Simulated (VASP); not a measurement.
# TaRu (P4/mmm) in VASP: a series of runs

Runs on TaRu. Level: r2SCAN. Tasks: single point.

Everything below comes from runs of VASP 6.6.1. Logs are shortened: lines on timing, memory, paths and dates and some standing lists are left out, and cuts for length are marked.

### 1 The cell of the first run

It takes space group P4/mmm (No. 123, tetragonal). Conventional cell: a = 3.289 Å, b = 3.289 Å, c = 2.921 Å, α = 90.00°, β = 90.00°, γ = 90.00°. Ta (site symmetry 4/mmm) has 8 Ru at 2.75 Å and 6 Ta at 2.92 to 3.29 Å within 3.6 Å. Within 3.6 Å of Ru (site symmetry 4/mmm) lie 8 Ta at 2.75 Å and 6 Ru at 2.92 to 3.29 Å.

### 2 Single point, r2SCAN

POSCAR reads:

```
TaRu
1.0
    3.2887445543      0.0000000000      0.0000000000
    0.0000000000      3.2887445543      0.0000000000
    0.0000000000      0.0000000000      2.9205516658
Ta Ru
1 1
Direct
    0.5000000000      0.5000000000      0.5000000000
    0.0000000000      0.0000000000      0.0000000000
```

INCAR.step1 reads:

```
SYSTEM = TaRu
ALGO = Normal ; EDIFF = 1E-4
ENCUT = 520 ; GGA = PE
ISMEAR = 0 ; LASPH = .True.
LCHARG = .False. ; LREAL = .False.
LWAVE = .True. ; NBANDS = 20
NELM = 100 ; PREC = Accurate
SIGMA = 0.15
```

INCAR.step2 reads:

```
SYSTEM = TaRu
ALGO = Normal ; EDIFF = 1E-6
ENCUT = 520 ; ISIF = 2
ISMEAR = 0 ; ISTART = 1
LASPH = .True. ; LCHARG = .False.
LMIXTAU = .True. ; LREAL = .False.
LWAVE = .False. ; METAGGA = R2SCAN
NBANDS = 20 ; NELM = 100
PREC = Accurate ; SIGMA = 0.15
```

KPOINTS reads:

```
k-points
0
Gamma
  18 18 16
  0 0 0
```

Potentials or basis: VASP PAW PBE potentials, release 64 (Ta_pv, Ru_pv).

The run is started by

```sh
cat potpaw_PBE.64/Ta_pv/POTCAR potpaw_PBE.64/Ru_pv/POTCAR > POTCAR
cp INCAR.step1 INCAR
mpirun -np 1 vasp_std > vasp.out
cp INCAR.step2 INCAR
mpirun -np 1 vasp_std > vasp.out
```

OUTCAR:

```text
SYSTEM = TaRu
   EDIFF = 1E-6
   ENCUT = 520
   ISIF = 2
   ISMEAR = 0
   ISTART = 1
   LASPH = .True.
   LREAL = .False.
   METAGGA = R2SCAN
   NELM = 100
   PREC = Accurate

 ion  position               nearest neighbor table
   1  0.500  0.500  0.500-   2 2.75   2 2.75   2 2.75   2 2.75   2 2.75   2 2.75   2 2.75   2 2.75

   2  0.000  0.000  0.000-   1 2.75   1 2.75   1 2.75   1 2.75   1 2.75   1 2.75   1 2.75   1 2.75

  LATTYP: Found a simple tetragonal cell.
 ALAT       =     3.2887445543
 C/A-ratio  =     0.8880445464

  Lattice vectors:

 A1 = (   3.2887445543,   0.0000000000,   0.0000000000)
 A2 = (   0.0000000000,   3.2887445543,   0.0000000000)
 A3 = (   0.0000000000,   0.0000000000,   2.9205516658)

Analysis of symmetry for initial positions (statically):
=====================================================================
 Subroutine PRICEL returns:
 Original cell was already a primitive cell.

 Routine SETGRP: Setting up the symmetry group for a
 simple tetragonal supercell.

 Subroutine GETGRP returns: Found 16 space group operations
 (whereof 16 operations were pure point group operations)
 out of a pool of 16 trial point group operations.

The static configuration has the point symmetry D_4h.

Analysis of symmetry for dynamics (positions and initial velocities):
=====================================================================
 Subroutine PRICEL returns:
 Original cell was already a primitive cell.

 Routine SETGRP: Setting up the symmetry group for a
 simple tetragonal supercell.

 Subroutine GETGRP returns: Found 16 space group operations
 (whereof 16 operations were pure point group operations)
 out of a pool of 16 trial point group operations.

The dynamic configuration has the point symmetry D_4h.

 Subroutine INISYM returns: Found 16 space group operations
 (whereof 16 operations are pure point group operations),
 and found     1 'primitive' translations

----------------------------------------------------------------------------------------

                                     Primitive cell

  volume of cell :      31.5882

  direct lattice vectors                    reciprocal lattice vectors
     3.288744554  0.000000000  0.000000000     0.304067398  0.000000000  0.000000000
     0.000000000  3.288744554  0.000000000     0.000000000  0.304067398  0.000000000
     0.000000000  0.000000000  2.920551666     0.000000000  0.000000000  0.342401065

  length of vectors
     3.288744554  3.288744554  2.920551666     0.304067398  0.304067398  0.342401065

  position of ions in fractional coordinates (direct lattice)
     0.500000000  0.500000000  0.500000000
     0.000000000  0.000000000  0.000000000

  ion indices of the primitive-cell ions
   primitive index   ion index
                 1           1
                 2           2

----------------------------------------------------------------------------------------

 KPOINTS: k-points

Automatic generation of k-mesh.
 Grid dimensions read from file:
 generate k-points for:   18   18   16

 Generating k-lattice:

  Cartesian coordinates                     Fractional coordinates (reciprocal lattice)
     0.016892633  0.000000000  0.000000000     0.055555556  0.000000000  0.000000000
     0.000000000  0.016892633  0.000000000     0.000000000  0.055555556  0.000000000
     0.000000000  0.000000000  0.021400067     0.000000000  0.000000000  0.062500000

  Length of vectors
     0.016892633  0.016892633  0.021400067

  Shift w.r.t. Gamma in fractional coordinates (k-lattice)
     0.000000000  0.000000000  0.000000000

 Subroutine IBZKPT returns following result:
 ===========================================

 Found    495 irreducible k-points:

 Following reciprocal coordinates:
            Coordinates               Weight
  0.000000  0.000000  0.000000      1.000000
  0.055556  0.000000  0.000000      4.000000
  0.111111  0.000000  0.000000      4.000000
  0.166667  0.000000  0.000000      4.000000
  0.222222  0.000000  0.000000      4.000000
  0.277778  0.000000  0.000000      4.000000
[... 16 lines left out ...]
  0.277778  0.111111  0.000000      8.000000
  0.333333  0.111111  0.000000      8.000000
 [... further k-points ...]
   k-points           NKPTS =    495   k-points in BZ     NKDIM =    495   number of bands    NBANDS=     20
   number of dos      NEDOS =    301   number of ions     NIONS =      2
   total plane-waves  NPLWV =  13824
   dimension x,y,z NGX =    24 NGY =   24 NGZ =   24
   dimension x,y,z NGXF=    48 NGYF=   48 NGZF=   48
   ions per type =               1   1
   NGX,Y,Z   is equivalent  to a cutoff of  12.13, 12.13, 13.66 a.u.
   NGXF,Y,Z  is equivalent  to a cutoff of  24.26, 24.26, 27.32 a.u.
 SYSTEM =  TaRu
   PREC   = accura    normal or accurate (medium, high low for compatibility)
   ISTART =      1    job   : 0-new  1-cont  2-samecut
   ICHARG =      0    charge: 1-file 2-atom 10-const
   ISPIN  =      1    spin polarized calculation?
   LNONCOLLINEAR =      F non collinear calculations
   LSORBIT =      F    spin-orbit coupling
   LASPH  =      T    aspherical Exc in radial PAW
   ENCUT  =  520.0 eV  38.22 Ry    6.18 a.u.   6.11  6.11  5.43*2*pi/ulx,y,z
   NELM   =    100;   NELMIN=  2; NELMDL=  0     # of ELM steps
   EDIFF  = 0.1E-05   stopping-criterion for ELM
   LREAL  =      F    real-space projection
   EDIFFG = 0.1E-04   stopping-criterion for IOM
   NSW    =      0    number of steps for IOM
   IBRION =     -1    ionic relax: 0-MD 1-quasi-New 2-CG
   NFREE  =      0    steps in history (QN), initial steepest desc. (CG)
   ISIF   =      2    stress and relaxation
   ISYM   =      2    0-nonsym 1-usesym 2-fastsym
   POTIM  = 0.5000    time-step for ionic-motion
   TEBEG  =    0.0;   TEEND  =   0.0 temperature during run
   PSTRESS=    0.0 pullay stress
   NELECT =      25.0000    total number of electrons
   NUPDOWN=      -1.0000    fix difference up-down
   EMIN   =  10.00;   EMAX   =-10.00  energy-range for DOS
   EFERMI =   0.00;   METHOD = LEGACY
   ISMEAR =     0;   SIGMA  =   0.15  broadening in eV -4-tet -1-fermi 0-gaus
   EFERMI_NEDOS =   21; number of points for ismear=-14 and -15
   IALGO  =     38    algorithm
   IMIX   =      4    mixing-type and parameters
     AMIX     =   0.40;   BMIX     =  1.00
     AMIX_MAG =   1.60;   BMIX_MAG =  1.00
  volume/ion in A,a.u.               =      15.79       106.58
  Fermi-wavevector in a.u.,A,eV,Ry     =   1.514304  2.861620 31.199751  2.293117
  Thomas-Fermi vector in A             =   2.623980
   LORBIT       =      0    0 simple, 1 ext, 2 COOP (PROOUT), +10 PAW based schemes
   METAGGA = R2SCAN    functional components
   LHFCALC =     F    Hartree Fock is set to
   AEXX    =    0.0000 exact exchange contribution
   IVDW    =     0    specifies the selected vdW correction
   LEPSILON=     F    determine dielectric tensor
   LRPA    =     F    only Hartree local field effects (RPA)
 non-spin polarized calculation
 Gauss-broadening in eV      SIGMA  =   0.15
  energy-cutoff  :      520.00
  volume of cell :       31.59
 maximum number of plane-waves:       876
   NGX = 13   NGY = 13   NGZ = 11

 number of electron      25.0000008 magnetization

 Free energy of the ion-electron system (eV)
  ---------------------------------------------------
  ext. energy  EPLUGINS =         0.00000000
  ---------------------------------------------------
  free energy    TOTEN  =       -74.60291466 eV

  energy without entropy =      -74.57712336  energy(sigma->0) =      -74.59001901

 E-fermi :   9.2773     XC(G=0): -14.4834

 val. band max:        9.2767827492   @ k =   0.0556   0.0000   0.3125
 cond. band min:       9.2786161255   @ k =   0.4444   0.3333   0.3125
 fundamental gap:      0.0018333763
 Fermi energy:         9.2772506823

 k-point     1 :       0.0000    0.0000    0.0000
  band No.  band energies     occupation
      1     -35.1065      2.00000
      2     -35.1065      2.00000
      3     -34.8814      2.00000
      4     -26.8216      2.00000
      5     -26.8216      2.00000
      6     -26.5614      2.00000
[... 12 lines left out ...]
     19      16.8590      0.00000
     20      18.0346      0.00000

 k-point     2 :       0.0556    0.0000    0.0000
  band No.  band energies     occupation
      1     -35.1085      2.00000
      2     -35.1059      2.00000
      3     -34.8810      2.00000
      4     -26.8298      2.00000
      5     -26.8221      2.00000
      6     -26.5615      2.00000
[... 12 lines left out ...]
     19      17.2619      0.00000
     20      18.0355      0.00000

 k-point     3 :       0.1111    0.0000    0.0000
  band No.  band energies     occupation
      1     -35.1144      2.00000
      2     -35.1041      2.00000
      3     -34.8799      2.00000
      4     -26.8534      2.00000
      5     -26.8237      2.00000
      6     -26.5616      2.00000
[... 12 lines left out ...]
     19      18.0348      0.00000
     20      18.1734      0.00000

 k-point     4 :       0.1667    0.0000    0.0000
  band No.  band energies     occupation
      1     -35.1233      2.00000
      2     -35.1015      2.00000
      3     -34.8782      2.00000
      4     -26.8894      2.00000
      5     -26.8261      2.00000
      6     -26.5619      2.00000
[... 12 lines left out ...]
     19      18.0349      0.00000
     20      19.2920      0.00000

 k-point     5 :       0.2222    0.0000    0.0000
  band No.  band energies     occupation
      1     -35.1342      2.00000
      2     -35.0982      2.00000
      3     -34.8761      2.00000
      4     -26.9333      2.00000
      5     -26.8291      2.00000
      6     -26.5622      2.00000
[... 12 lines left out ...]
     19      18.0350      0.00000
     20      19.7088      0.00000
[... 353 lines left out ...]
      6     -26.5615      2.00000
[... 12 lines left out ...]
     19      18.0342      0.00000
     20      18.6312      0.00000

 k-point    22 :       0.2222    0.1111    0.0000
  band No.  band energies     occupation
      1     -35.1354      2.00000
      2     -35.1066      2.00000
      3     -34.8749      2.00000
      4     -26.9335      2.00000
      5     -26.8521      2.00000
      6     -26.5614      2.00000
[... 12 lines left out ...]
     19      18.0347      0.00000
     20      19.6186      0.00000

 k-point    23 :       0.2778    0.1111    0.0000
  band No.  band energies     occupation
      1     -35.1473      2.00000
      2     -35.1045      2.00000
      3     -34.8728      2.00000
      4     -26.9763      2.00000
      5     -26.8542      2.00000
      6     -26.5613      2.00000
[... 12 lines left out ...]
     19      18.0348      0.00000
     20      19.7064      0.00000

 k-point    24 :       0.3333    0.1111    0.0000
  band No.  band energies     occupation
      1     -35.1585      2.00000
      2     -35.1025      2.00000
      3     -34.8708      2.00000
      4     -27.0165      2.00000
      5     -26.8560      2.00000
      6     -26.5612      2.00000
[... 12 lines left out ...]
     19      18.0348      0.00000
     20      19.7077      0.00000

 [... further k-points ...]

------------------------ aborting loop because EDIFF is reached ----------------------------------------

  FORCE on cell =-STRESS in cart. coord.  units (eV):
  Direction    XX          YY          ZZ          XY          YZ          ZX
  --------------------------------------------------------------------------------------
  -------------------------------------------------------------------------------------
  Total       -0.8455178     -0.8455178      1.8870042     -0.0000000      0.0000000      0.0000000
  in kB      -42.8852723    -42.8852723     95.7102111     -0.0000000      0.0000000      0.0000000
  external PRESSURE =       3.3132221 kB  Pullay stress =       0.0000000 kB

 VOLUME and BASIS-vectors are now :
 -----------------------------------------------------------------------------
  energy-cutoff  :      520.00
  volume of cell :       31.59
      direct lattice vectors                 reciprocal lattice vectors
     3.288744554  0.000000000  0.000000000     0.304067398  0.000000000  0.000000000
     0.000000000  3.288744554  0.000000000     0.000000000  0.304067398  0.000000000
     0.000000000  0.000000000  2.920551666     0.000000000  0.000000000  0.342401065

 POSITION                                       TOTAL-FORCE (eV/Angst)
 -----------------------------------------------------------------------------------
      1.64437      1.64437      1.46028         0.000000      0.000000      0.000000
      0.00000      0.00000      0.00000         0.000000      0.000000      0.000000
 -----------------------------------------------------------------------------------
    total drift:                                0.000000      0.000000     -0.000000

  FREE ENERGIE OF THE ION-ELECTRON SYSTEM (eV)
  ---------------------------------------------------
  free  energy   TOTEN  =       -74.6029146633 eV

  energy  without entropy=      -74.5771233619  energy(sigma->0) =      -74.59001901
```

Run time: 21 min. Hardware: 1 thread of AMD EPYC 7R43 (Zen 3), shared host; peak memory 0.37 GiB.

Results:

```
Free energy            : -74.6029 eV
Pressure               : 0.3 GPa
Band gap on the k mesh : zero (an odd number of electrons rules out a gap without spin polarisation)
```

Stress tensor (GPa, compression positive):
```
-4.29  0.00  0.00
 0.00 -4.29  0.00
 0.00  0.00  9.57
```

Levels at points of the mesh, in eV from the Fermi level:
| k point | band 9 | band 10 | band 11 | band 12 | band 13 | band 14 | band 15 | band 16 |
| --- | --- | --- | --- | --- | --- | --- | --- | --- |
| (0.00, 0.00, 0.00) | -5.85 | -3.05 | -1.73 | -1.73 | 0.31 | 2.18 | 4.60 | 4.62 |
| (0.50, 0.00, 0.00) | -3.93 | -2.53 | -2.51 | -1.65 | -0.95 | -0.14 | 0.53 | 1.47 |
| (0.50, 0.50, 0.00) | -3.03 | -3.03 | -0.59 | -0.45 | 0.05 | 0.05 | 0.54 | 3.94 |
| (0.00, 0.00, 0.50) | -3.57 | -2.73 | -2.73 | -1.72 | -1.59 | -0.52 | -0.52 | 2.19 |
| (0.50, 0.00, 0.50) | -4.49 | -4.48 | -0.28 | 1.06 | 1.12 | 1.53 | 2.42 | 4.38 |
| (0.50, 0.50, 0.50) | -3.48 | -3.20 | -3.20 | -2.33 | -0.27 | 0.40 | 4.33 | 4.92 |

Caveat: the PAW data sets were made with another functional, which shifts forces and pressure a little; spin-orbit coupling is left out, which moves the levels of the heavy elements.

(Continued in part 2 of 2.)
